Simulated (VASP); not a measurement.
# MgO (Periclase): NMR shieldings, part 2 of 3

What are the shielding tensors of MgO (Periclase)? The cell is of the rock-salt type, one of the forms listed for this formula. The start is a cell from a database of measured crystal structures.

VASP 6.6.1, plane waves and PAW; the level of theory is named at each step.

So far. Step 2 (Ground state): The cell has a gap of 4.69 eV on this mesh and a pressure of +3.4 GPa, which holds the misfit of the given cell and coordinates with this functional, and any error of cutoff, mesh and data sets.

The database entry behind the starting cell differs from later determinations by our own check (about 0.1 % long), so it need not match the best structure at ambient conditions.

## 3. Shielding tensors

This step: chemical shifts by linear response (GIPAW), PBE; plane waves and PAW (Mg, O) (VASP 6.6.1).

LCHIMAG computes the induced currents by linear response. It needs tightly converged orbitals and a cutoff well above the default; LEFG adds the field gradients at no cost.

Contents of INCAR:

```
SYSTEM = MgO
PREC = Accurate
ENCUT = 560
EDIFF = 1E-09
NELM = 100
ISMEAR = 0
SIGMA = 0.01
LREAL = .FALSE.
ALGO = Normal
GGA = PE
NBANDS = 10
LWAVE = .FALSE.
LCHARG = .FALSE.
KPAR = 2
LCHIMAG = .TRUE.
LEFG = .TRUE.
DQ = 0.001
ICHIBARE = 1
LNMR_SYM_RED = .TRUE.
```

Contents of POSCAR:

```
MgO
1.0
    0.0000000000      2.1085000000      2.1085000000
    2.1085000000      0.0000000000      2.1085000000
    2.1085000000      2.1085000000      0.0000000000
Mg O
1 1
Direct
    0.0000000000      0.0000000000      0.0000000000
    0.5000000000      0.5000000000      0.5000000000
```

Contents of KPOINTS:

```
Automatic mesh
0
Gamma
8 8 8
0 0 0
```

Potentials, in the order of the species: Mg and O (PBE family, release 64).

Run with:

```sh
$ mpirun -np 2 vasp_std
```

What it wrote:

```text
[... set-up lines as in an earlier step ...]
 entering main loop
       N       E                     dE             d eps       ncg     rms          rms(c)
DAV:   1     0.128270908476E+02    0.12827E+02   -0.49044E+03   660   0.758E+02
DAV:   2    -0.129678583968E+02   -0.25795E+02   -0.25281E+02   654   0.135E+02
DAV:   3    -0.134661710938E+02   -0.49831E+00   -0.49806E+00   696   0.174E+01
DAV:   4    -0.134673087672E+02   -0.11377E-02   -0.11377E-02   656   0.924E-01
DAV:   5    -0.134673122615E+02   -0.34944E-05   -0.34944E-05   646   0.502E-02    0.721E+00
DAV:   6    -0.119270045913E+02    0.15403E+01   -0.90826E+00   584   0.180E+01    0.225E+00
DAV:   7    -0.119140735276E+02    0.12931E-01   -0.49898E-02   616   0.221E+00    0.134E+00
DAV:   8    -0.119086690232E+02    0.54045E-02   -0.26873E-02   582   0.203E+00    0.210E-01
DAV:   9    -0.119084203070E+02    0.24872E-03   -0.36182E-04   648   0.148E-01    0.126E-01
DAV:  10    -0.119084411976E+02   -0.20891E-04   -0.41123E-04   606   0.167E-01    0.767E-03
DAV:  11    -0.119084426992E+02   -0.15016E-05   -0.16966E-06   646   0.120E-02    0.539E-03
DAV:  12    -0.119084426498E+02    0.49403E-07   -0.68102E-07   634   0.724E-03    0.382E-04
DAV:  13    -0.119084426624E+02   -0.12595E-07   -0.22150E-08   650   0.888E-04    0.121E-04
DAV:  14    -0.119084426348E+02    0.27600E-07   -0.84066E-10   366   0.241E-04    0.912E-06
DAV:  15    -0.119084426360E+02   -0.11251E-08   -0.27914E-11   318   0.478E-05    0.444E-06
DAV:  16    -0.119084426358E+02    0.11670E-09   -0.52170E-12   316   0.174E-05
ion   1
     0.0000000     0.0000000     0.0000000    -0.0000000     0.0000000     0.0000000
     0.0000337     0.0000000     0.0000000    -0.0000000     0.0000000     0.0000000
     0.0000464     0.0000000     0.0000000    -0.0000000     0.0000000     0.0000000
     0.0000638     0.0000000     0.0000000    -0.0000000     0.0000000     0.0000000
     0.0000879     0.0000000     0.0000000    -0.0000000     0.0000000     0.0000000

     0.0000000    -0.0000000     0.0000000     0.0000000     0.0000000     0.0000000
     0.0000337    -0.0000000     0.0000000     0.0000000     0.0000000     0.0000000
     0.0000464    -0.0000000     0.0000000     0.0000000     0.0000000     0.0000000
     0.0000638    -0.0000000     0.0000000     0.0000000     0.0000000     0.0000000
     0.0000879    -0.0000000     0.0000000     0.0000000     0.0000000     0.0000000

ion   2
     0.0000000    -0.0000000    -0.0000000     0.0000000     0.0000000     0.0000000
     0.0000293    -0.0000000    -0.0000000     0.0000000     0.0000000     0.0000000
     0.0000403    -0.0000000    -0.0000000     0.0000000     0.0000000     0.0000000
     0.0000555    -0.0000000    -0.0000000     0.0000000     0.0000000     0.0000000
     0.0000765    -0.0000000    -0.0000000     0.0000000     0.0000000     0.0000000

     0.0000000    -0.0000000    -0.0000000     0.0000000     0.0000000     0.0000000
     0.0000293    -0.0000000    -0.0000000     0.0000000     0.0000000     0.0000000
     0.0000403    -0.0000000    -0.0000000     0.0000000     0.0000000     0.0000000
     0.0000555    -0.0000000    -0.0000000     0.0000000     0.0000000     0.0000000
     0.0000765    -0.0000000    -0.0000000     0.0000000     0.0000000     0.0000000

   1 F= -.11908443E+02 E0= -.11908443E+02  d E =-.185475E-17
DAV:   1    -0.185881551439E+02   -0.18588E+02    0.00000E+00     0   0.000E+00
DAV:   2    -0.185881551439E+02    0.00000E+00    0.00000E+00     0   0.000E+00
BDIR= 1  IDIR= 2  IQ= -1
DAV:   1    -0.371715417816E+02   -0.37172E+02   -0.10354E-02   610   0.558E-01
DAV:   2    -0.371715589104E+02   -0.17129E-04   -0.17129E-04   632   0.106E-01
DAV:   3    -0.371715589388E+02   -0.28419E-07   -0.28442E-07   702   0.451E-03
DAV:   4    -0.371715589390E+02   -0.13671E-09   -0.90084E-10   658   0.212E-04
       N       E                     dE             d eps       ncg     rms
RMM:   1    -0.237382414808E+02   -0.23738E+02   -0.24786E+01  1169   0.281E+01
RMM:   2    -0.241761998634E+02   -0.43796E+00   -0.10313E+00  1278   0.317E+00
RMM:   3    -0.241989051316E+02   -0.22705E-01   -0.13134E-02  1304   0.397E-01
RMM:   4    -0.241993872187E+02   -0.48209E-03   -0.99229E-04  1291   0.722E-02
RMM:   5    -0.241994282114E+02   -0.40993E-04   -0.34214E-05  1310   0.135E-02
RMM:   6    -0.241994296418E+02   -0.14304E-05   -0.29482E-06  1243   0.307E-03
RMM:   7    -0.241994297938E+02   -0.15201E-06   -0.10250E-07  1110   0.625E-04
RMM:   8    -0.241994297982E+02   -0.44510E-08   -0.93053E-09  1022   0.163E-04
RMM:   9    -0.241994297988E+02   -0.55910E-09   -0.31653E-10   964   0.485E-05
BDIR= 1  IDIR= 2  IQ=  0
DAV:   1    -0.371763065789E+02   -0.37176E+02    0.25551E-13   310   0.582E-06
DAV:   2    -0.371763065789E+02   -0.59686E-10    0.18597E-13   310   0.155E-06
       N       E                     dE             d eps       ncg     rms
RMM:   1    -0.237537515957E+02   -0.23754E+02   -0.24875E+01  1168   0.282E+01
RMM:   2    -0.241942025926E+02   -0.44045E+00   -0.10324E+00  1266   0.317E+00
RMM:   3    -0.242170474192E+02   -0.22845E-01   -0.13248E-02  1288   0.398E-01
RMM:   4    -0.242175342981E+02   -0.48688E-03   -0.10005E-03  1269   0.721E-02
RMM:   5    -0.242175756194E+02   -0.41321E-04   -0.34539E-05  1275   0.133E-02
RMM:   6    -0.242175770621E+02   -0.14426E-05   -0.29640E-06  1183   0.301E-03
RMM:   7    -0.242175772148E+02   -0.15271E-06   -0.10315E-07  1049   0.609E-04
RMM:   8    -0.242175772192E+02   -0.44630E-08   -0.92921E-09   950   0.159E-04
RMM:   9    -0.242175772198E+02   -0.55745E-09   -0.31601E-10   908   0.472E-05
BDIR= 1  IDIR= 2  IQ=  1
DAV:   1    -0.371811314298E+02   -0.37181E+02   -0.10345E-02   614   0.558E-01
DAV:   2    -0.371811485151E+02   -0.17085E-04   -0.17085E-04   632   0.106E-01
DAV:   3    -0.371811485437E+02   -0.28584E-07   -0.28553E-07   710   0.451E-03
DAV:   4    -0.371811485438E+02   -0.72376E-10   -0.83034E-10   666   0.193E-04
       N       E                     dE             d eps       ncg     rms
RMM:   1    -0.237692747822E+02   -0.23769E+02   -0.24964E+01  1168   0.282E+01
RMM:   2    -0.242122188686E+02   -0.44294E+00   -0.10335E+00  1279   0.318E+00
RMM:   3    -0.242351998058E+02   -0.22981E-01   -0.13364E-02  1303   0.399E-01
RMM:   4    -0.242356916532E+02   -0.49185E-03   -0.10101E-03  1292   0.726E-02
RMM:   5    -0.242357333197E+02   -0.41666E-04   -0.34907E-05  1309   0.135E-02
RMM:   6    -0.242357347771E+02   -0.14574E-05   -0.29812E-06  1242   0.308E-03
RMM:   7    -0.242357349306E+02   -0.15350E-06   -0.10402E-07  1112   0.625E-04
RMM:   8    -0.242357349351E+02   -0.44921E-08   -0.93017E-09  1020   0.163E-04
[...]
RMM:   7    -0.288936110331E+02   -0.20735E-06   -0.11090E-07  1117   0.893E-04
RMM:   8    -0.288936110375E+02   -0.44538E-08   -0.10874E-08  1065   0.222E-04
RMM:   9    -0.288936110381E+02   -0.58830E-09   -0.27413E-10   995   0.583E-05
       N       E                     dE             d eps       ncg     rms
RLQ:   1    -0.378922818175E+00   -0.37892E+00   -0.58692E-01   861   0.346E+00
RLQ:   2    -0.399943582133E+00   -0.21021E-01   -0.30243E-02  1140   0.753E-01
RLQ:   3    -0.400565970583E+00   -0.62239E-03   -0.68353E-04  1164   0.810E-02
RLQ:   4    -0.400585121905E+00   -0.19151E-04   -0.24439E-05  1129   0.144E-02
RLQ:   5    -0.400586091030E+00   -0.96912E-06   -0.18615E-06  1056   0.264E-03
RLQ:   6    -0.400586148479E+00   -0.57448E-07   -0.88298E-08   961   0.594E-04
RLQ:   7    -0.400586153149E+00   -0.46703E-08   -0.64271E-09   866   0.134E-04
RLQ:   8    -0.400586153384E+00   -0.23527E-09   -0.37662E-10   755   0.479E-05
BDIR= 3  IDIR= 1  IQ= -1
DAV:   1    -0.371727869661E+02   -0.37173E+02   -0.10198E-02   616   0.561E-01
DAV:   2    -0.371728065874E+02   -0.19621E-04   -0.19621E-04   630   0.108E-01
DAV:   3    -0.371728066114E+02   -0.23999E-07   -0.23972E-07   714   0.431E-03
DAV:   4    -0.371728066114E+02   -0.38796E-10   -0.54547E-10   658   0.170E-04
       N       E                     dE             d eps       ncg     rms
RMM:   1    -0.277250542306E+02   -0.27725E+02   -0.42319E+01  1188   0.304E+01
RMM:   2    -0.285683452726E+02   -0.84329E+00   -0.17572E+00  1301   0.437E+00
RMM:   3    -0.286104466922E+02   -0.42101E-01   -0.22941E-02  1332   0.584E-01
RMM:   4    -0.286112245995E+02   -0.77791E-03   -0.19499E-03  1339   0.115E-01
RMM:   5    -0.286112984087E+02   -0.73809E-04   -0.46388E-05  1349   0.208E-02
RMM:   6    -0.286113002172E+02   -0.18085E-05   -0.47330E-06  1274   0.472E-03
RMM:   7    -0.286113004362E+02   -0.21897E-06   -0.11268E-07  1168   0.905E-04
RMM:   8    -0.286113004407E+02   -0.45487E-08   -0.11381E-08  1117   0.224E-04
RMM:   9    -0.286113004413E+02   -0.61780E-09   -0.27685E-10  1043   0.584E-05
BDIR= 3  IDIR= 1  IQ=  0
DAV:   1    -0.371763065789E+02   -0.37176E+02    0.30445E-13   310   0.582E-06
DAV:   2    -0.371763065789E+02    0.24912E-10    0.36576E-13   310   0.155E-06
       N       E                     dE             d eps       ncg     rms
RMM:   1    -0.277317632592E+02   -0.27732E+02   -0.42332E+01  1189   0.304E+01
RMM:   2    -0.285748342579E+02   -0.84307E+00   -0.17573E+00  1283   0.437E+00
RMM:   3    -0.286168155701E+02   -0.41981E-01   -0.22924E-02  1305   0.584E-01
RMM:   4    -0.286175929291E+02   -0.77736E-03   -0.19487E-03  1305   0.115E-01
RMM:   5    -0.286176666393E+02   -0.73710E-04   -0.46330E-05  1296   0.208E-02
RMM:   6    -0.286176684441E+02   -0.18048E-05   -0.47301E-06  1232   0.470E-03
RMM:   7    -0.286176686629E+02   -0.21881E-06   -0.11240E-07  1102   0.899E-04
RMM:   8    -0.286176686675E+02   -0.45339E-08   -0.11383E-08  1054   0.222E-04
RMM:   9    -0.286176686681E+02   -0.61849E-09   -0.27506E-10   987   0.580E-05
BDIR= 3  IDIR= 1  IQ=  1
DAV:   1    -0.371799144434E+02   -0.37180E+02   -0.10197E-02   618   0.561E-01
DAV:   2    -0.371799341169E+02   -0.19673E-04   -0.19673E-04   630   0.108E-01
DAV:   3    -0.371799341409E+02   -0.23927E-07   -0.23927E-07   698   0.431E-03
DAV:   4    -0.371799341410E+02   -0.10357E-09   -0.63029E-10   658   0.192E-04
       N       E                     dE             d eps       ncg     rms
RMM:   1    -0.277379774782E+02   -0.27738E+02   -0.42343E+01  1189   0.304E+01
RMM:   2    -0.285808016316E+02   -0.84282E+00   -0.17574E+00  1299   0.437E+00
RMM:   3    -0.286226672564E+02   -0.41866E-01   -0.22914E-02  1330   0.583E-01
RMM:   4    -0.286234444234E+02   -0.77717E-03   -0.19483E-03  1342   0.115E-01
RMM:   5    -0.286235180740E+02   -0.73651E-04   -0.46342E-05  1349   0.208E-02
RMM:   6    -0.286235198786E+02   -0.18046E-05   -0.47335E-06  1274   0.470E-03
RMM:   7    -0.286235200976E+02   -0.21901E-06   -0.11246E-07  1169   0.902E-04
RMM:   8    -0.286235201021E+02   -0.45339E-08   -0.11411E-08  1116   0.222E-04
RMM:   9    -0.286235201027E+02   -0.62062E-09   -0.27435E-10  1043   0.579E-05
BDIR= 3  IDIR= 2  IQ= -1
DAV:   1    -0.371715417816E+02   -0.37172E+02   -0.10354E-02   610   0.558E-01
DAV:   2    -0.371715589104E+02   -0.17129E-04   -0.17129E-04   632   0.106E-01
DAV:   3    -0.371715589389E+02   -0.28483E-07   -0.28442E-07   702   0.451E-03
DAV:   4    -0.371715589390E+02   -0.66578E-10   -0.90135E-10   658   0.212E-04
       N       E                     dE             d eps       ncg     rms
RMM:   1    -0.280776873168E+02   -0.28078E+02   -0.42567E+01  1167   0.308E+01
RMM:   2    -0.288863089779E+02   -0.80862E+00   -0.16036E+00  1280   0.428E+00
RMM:   3    -0.289260224734E+02   -0.39713E-01   -0.21853E-02  1307   0.573E-01
RMM:   4    -0.289267732117E+02   -0.75074E-03   -0.18386E-03  1326   0.112E-01
RMM:   5    -0.289268436784E+02   -0.70467E-04   -0.45613E-05  1326   0.204E-02
RMM:   6    -0.289268454722E+02   -0.17937E-05   -0.46001E-06  1239   0.464E-03
RMM:   7    -0.289268456859E+02   -0.21378E-06   -0.11389E-07  1123   0.905E-04
RMM:   8    -0.289268456905E+02   -0.45853E-08   -0.11242E-08  1065   0.225E-04
RMM:   9    -0.289268456911E+02   -0.61230E-09   -0.28192E-10   999   0.592E-05
BDIR= 3  IDIR= 2  IQ=  0
DAV:   1    -0.371763065789E+02   -0.37176E+02    0.30041E-13   310   0.582E-06
DAV:   2    -0.371763065789E+02   -0.17053E-12    0.12530E-13   310   0.155E-06
       N       E                     dE             d eps       ncg     rms
RMM:   1    -0.280508369520E+02   -0.28051E+02   -0.42441E+01  1166   0.308E+01
RMM:   2    -0.288571560203E+02   -0.80632E+00   -0.16011E+00  1264   0.428E+00
RMM:   3    -0.288969209482E+02   -0.39765E-01   -0.21828E-02  1286   0.573E-01
RMM:   4    -0.288976706989E+02   -0.74975E-03   -0.18369E-03  1286   0.112E-01
RMM:   5    -0.288977411669E+02   -0.70468E-04   -0.45566E-05  1286   0.204E-02
RMM:   6    -0.288977429598E+02   -0.17928E-05   -0.45950E-06  1195   0.463E-03
RMM:   7    -0.288977431733E+02   -0.21354E-06   -0.11379E-07  1067   0.905E-04
RMM:   8    -0.288977431779E+02   -0.45841E-08   -0.11215E-08  1015   0.225E-04
RMM:   9    -0.288977431785E+02   -0.61021E-09   -0.28261E-10   945   0.590E-05
BDIR= 3  IDIR= 2  IQ=  1
DAV:   1    -0.371811314298E+02   -0.37181E+02   -0.10345E-02   614   0.558E-01
DAV:   2    -0.371811485152E+02   -0.17085E-04   -0.17085E-04   632   0.106E-01
DAV:   3    -0.371811485438E+02   -0.28550E-07   -0.28553E-07   710   0.451E-03
DAV:   4    -0.371811485438E+02   -0.42363E-10   -0.83052E-10   666   0.193E-04
       N       E                     dE             d eps       ncg     rms
RMM:   1    -0.280237157047E+02   -0.28024E+02   -0.42313E+01  1163   0.308E+01
RMM:   2    -0.288276233689E+02   -0.80391E+00   -0.15980E+00  1282   0.427E+00
RMM:   3    -0.288674283948E+02   -0.39805E-01   -0.21802E-02  1306   0.572E-01
RMM:   4    -0.288681772416E+02   -0.74885E-03   -0.18352E-03  1324   0.112E-01
RMM:   5    -0.288682477123E+02   -0.70471E-04   -0.45543E-05  1329   0.204E-02
RMM:   6    -0.288682495053E+02   -0.17930E-05   -0.45917E-06  1241   0.464E-03
RMM:   7    -0.288682497186E+02   -0.21338E-06   -0.11379E-07  1122   0.905E-04
RMM:   8    -0.288682497232E+02   -0.45871E-08   -0.11195E-08  1066   0.225E-04
RMM:   9    -0.288682497238E+02   -0.60848E-09   -0.28323E-10   997   0.588E-05
       N       E                     dE             d eps       ncg     rms
RLQ:   1    -0.339946257820E+00   -0.33995E+00   -0.50063E-01   749   0.286E+00
RLQ:   2    -0.358596375034E+00   -0.18650E-01   -0.28011E-02  1063   0.605E-01
RLQ:   3    -0.359113138718E+00   -0.51676E-03   -0.57819E-04  1046   0.616E-02
RLQ:   4    -0.359128656729E+00   -0.15518E-04   -0.23590E-05   996   0.109E-02
RLQ:   5    -0.359129592482E+00   -0.93575E-06   -0.16885E-06   917   0.214E-03
RLQ:   6    -0.359129645432E+00   -0.52951E-07   -0.97245E-08   800   0.518E-04
RLQ:   7    -0.359129650536E+00   -0.51041E-08   -0.65504E-09   722   0.130E-04
RLQ:   8    -0.359129650790E+00   -0.25376E-09   -0.47516E-10   641   0.499E-05
```

Run time: 65 s. Hardware: 2 MPI ranks of AMD EPYC 9R14 (Zen 4), shared host; peak memory 0.27 GiB; 2.1 min of CPU time.

From OUTCAR (step 3):

```text
The static configuration has the point symmetry O_h .

 Found     29 irreducible k-points:

   ENCUT  =  560.0 eV  41.16 Ry    6.42 a.u.   5.75  5.75  5.75*2*pi/ulx,y,z

   NELECT =       8.0000    total number of electrons

  Total        0.3818198      0.3818198      0.3818198     -0.0000000     -0.0000000      0.0000000
  in kB       32.6300850     32.6300850     32.6300850     -0.0000000     -0.0000000      0.0000000
  external PRESSURE =      32.6300850 kB  Pullay stress =       0.0000000 kB

  energy-cutoff  :      560.00
  volume of cell :       18.75
      direct lattice vectors                 reciprocal lattice vectors
     0.000000000  2.108500000  2.108500000    -0.237135404  0.237135404  0.237135404
     2.108500000  0.000000000  2.108500000     0.237135404 -0.237135404  0.237135404
     2.108500000  2.108500000  0.000000000     0.237135404  0.237135404 -0.237135404

 POSITION                                       TOTAL-FORCE (eV/Angst)
 -----------------------------------------------------------------------------------
      0.00000      0.00000      0.00000         0.000000      0.000000     -0.000000
      2.10850      2.10850      2.10850        -0.000000     -0.000000      0.000000
 -----------------------------------------------------------------------------------
    total drift:                               -0.000000     -0.000000      0.000000

 Electric field gradients after diagonalization (V/A^2)
 (convention: |V_zz| > |V_xx| > |V_yy|)
----------------------------------------------------------------------
 ion       V_xx      V_yy      V_zz     asymmetry (V_yy - V_xx)/ V_zz
----------------------------------------------------------------------
   1      -0.000    -0.000     0.000       0.000
   2       0.002     0.002    -0.004       0.000
----------------------------------------------------------------------

  ORBITAL MAGNETIC SUSCEPTIBILITY, excluding core contribution
 -------------------------------------------------------------
  Approximate magnetic susceptibility, pGv (10^-6 cm^3/mole)
     1        -12.071902         -0.000000          0.000000
     2         -0.000000        -12.071902         -0.000000
     3         -0.000000          0.000000        -12.071902
 -------------------------------------------------------------
  Approximate magnetic susceptibility, vGv (10^-6 cm^3/mole)
     1        -11.935046          0.000000          0.000000
     2         -0.000000        -11.935046          0.000000
     3         -0.000000          0.000000        -11.935046

  CSA tensor (J. Mason, Solid State Nucl. Magn. Reson. 2, 285 (1993))
  for chemical shielding  (including the isotropic core contribution)

  BDIR labels direction of applied magnetic field (i.e. B0)
  For BDIR==1, B0 along x-axis, etc.
  Induced field listed along cartesian directions for each BDIR
 ------------------------------------------------------------------------------------------
                 EXCLUDING G=0 CONTRIBUTION              INCLUDING G=0 CONTRIBUTION
 ------------------------------------------------------------------------------------------
  ion  BDIR            X           Y           Z                X           Y           Z
          (   iso_shield        span        skew ) (   iso_shield        span        skew )
 ------------------------------------------------------------------------------------------
    1     1     540.7632     -0.0000      0.0000         552.6442     -0.0000      0.0000
          2       0.0000    540.7632      0.0000           0.0000    552.6442      0.0000
          3       0.0000      0.0000    540.7632           0.0000      0.0000    552.6442
          (     540.7632      0.0000      0.0000 ) (     552.6442      0.0000      0.0000 )

    2     1     187.8594      0.0000      0.0000         199.7404      0.0000      0.0000
          2       0.0000    187.8594      0.0000           0.0000    199.7404      0.0000
          3       0.0000     -0.0000    187.8594           0.0000     -0.0000    199.7404
          (     187.8594      0.0000      0.0000 ) (     199.7404      0.0000      0.0000 )
 ------------------------------------------------------------------------------------------

[... 6 parts as in an earlier step ...]

[... 1 further part left out ...]
```

This step gave:

```yaml
fermi_energy: 3.215 eV
pressure: 3.263 GPa
gap_on_the_k_mesh: 4.693 eV
least_direct_gap_on_the_k_mesh: 4.693 eV
```

Valence and core; the G = 0 term is that of a spherical sample. NMR shielding, by row:

```tsv
atom	isotropic shielding (ppm)	span (ppm)	skew	isotropic shielding without the G = 0 term (ppm)
Mg1	552.6	0	-	540.8
O2	199.7	0	-	187.9
```

Electric field gradients, by row:

```tsv
atom	Vxx (V/Å²)	Vyy (V/Å²)	Vzz (V/Å²)	asymmetry
Mg1	0	0	0	-
O2	0.002	0.002	-0.004	-
```

(Part 2 of 3 ends here.)

[Lines on the potential files, build, host, timing and source positions are cut from VASP's logs without a mark.]

[Logs are printed without paths, hosts, clocks, repeated set-up lines and the standing remarks that a program may print on its own settings, such as how far it seeks lower states.]

[Hosts, paths, dates, database ids (printed as entryN), source tags and the programs' standing remarks are cut or masked in the printed files.]
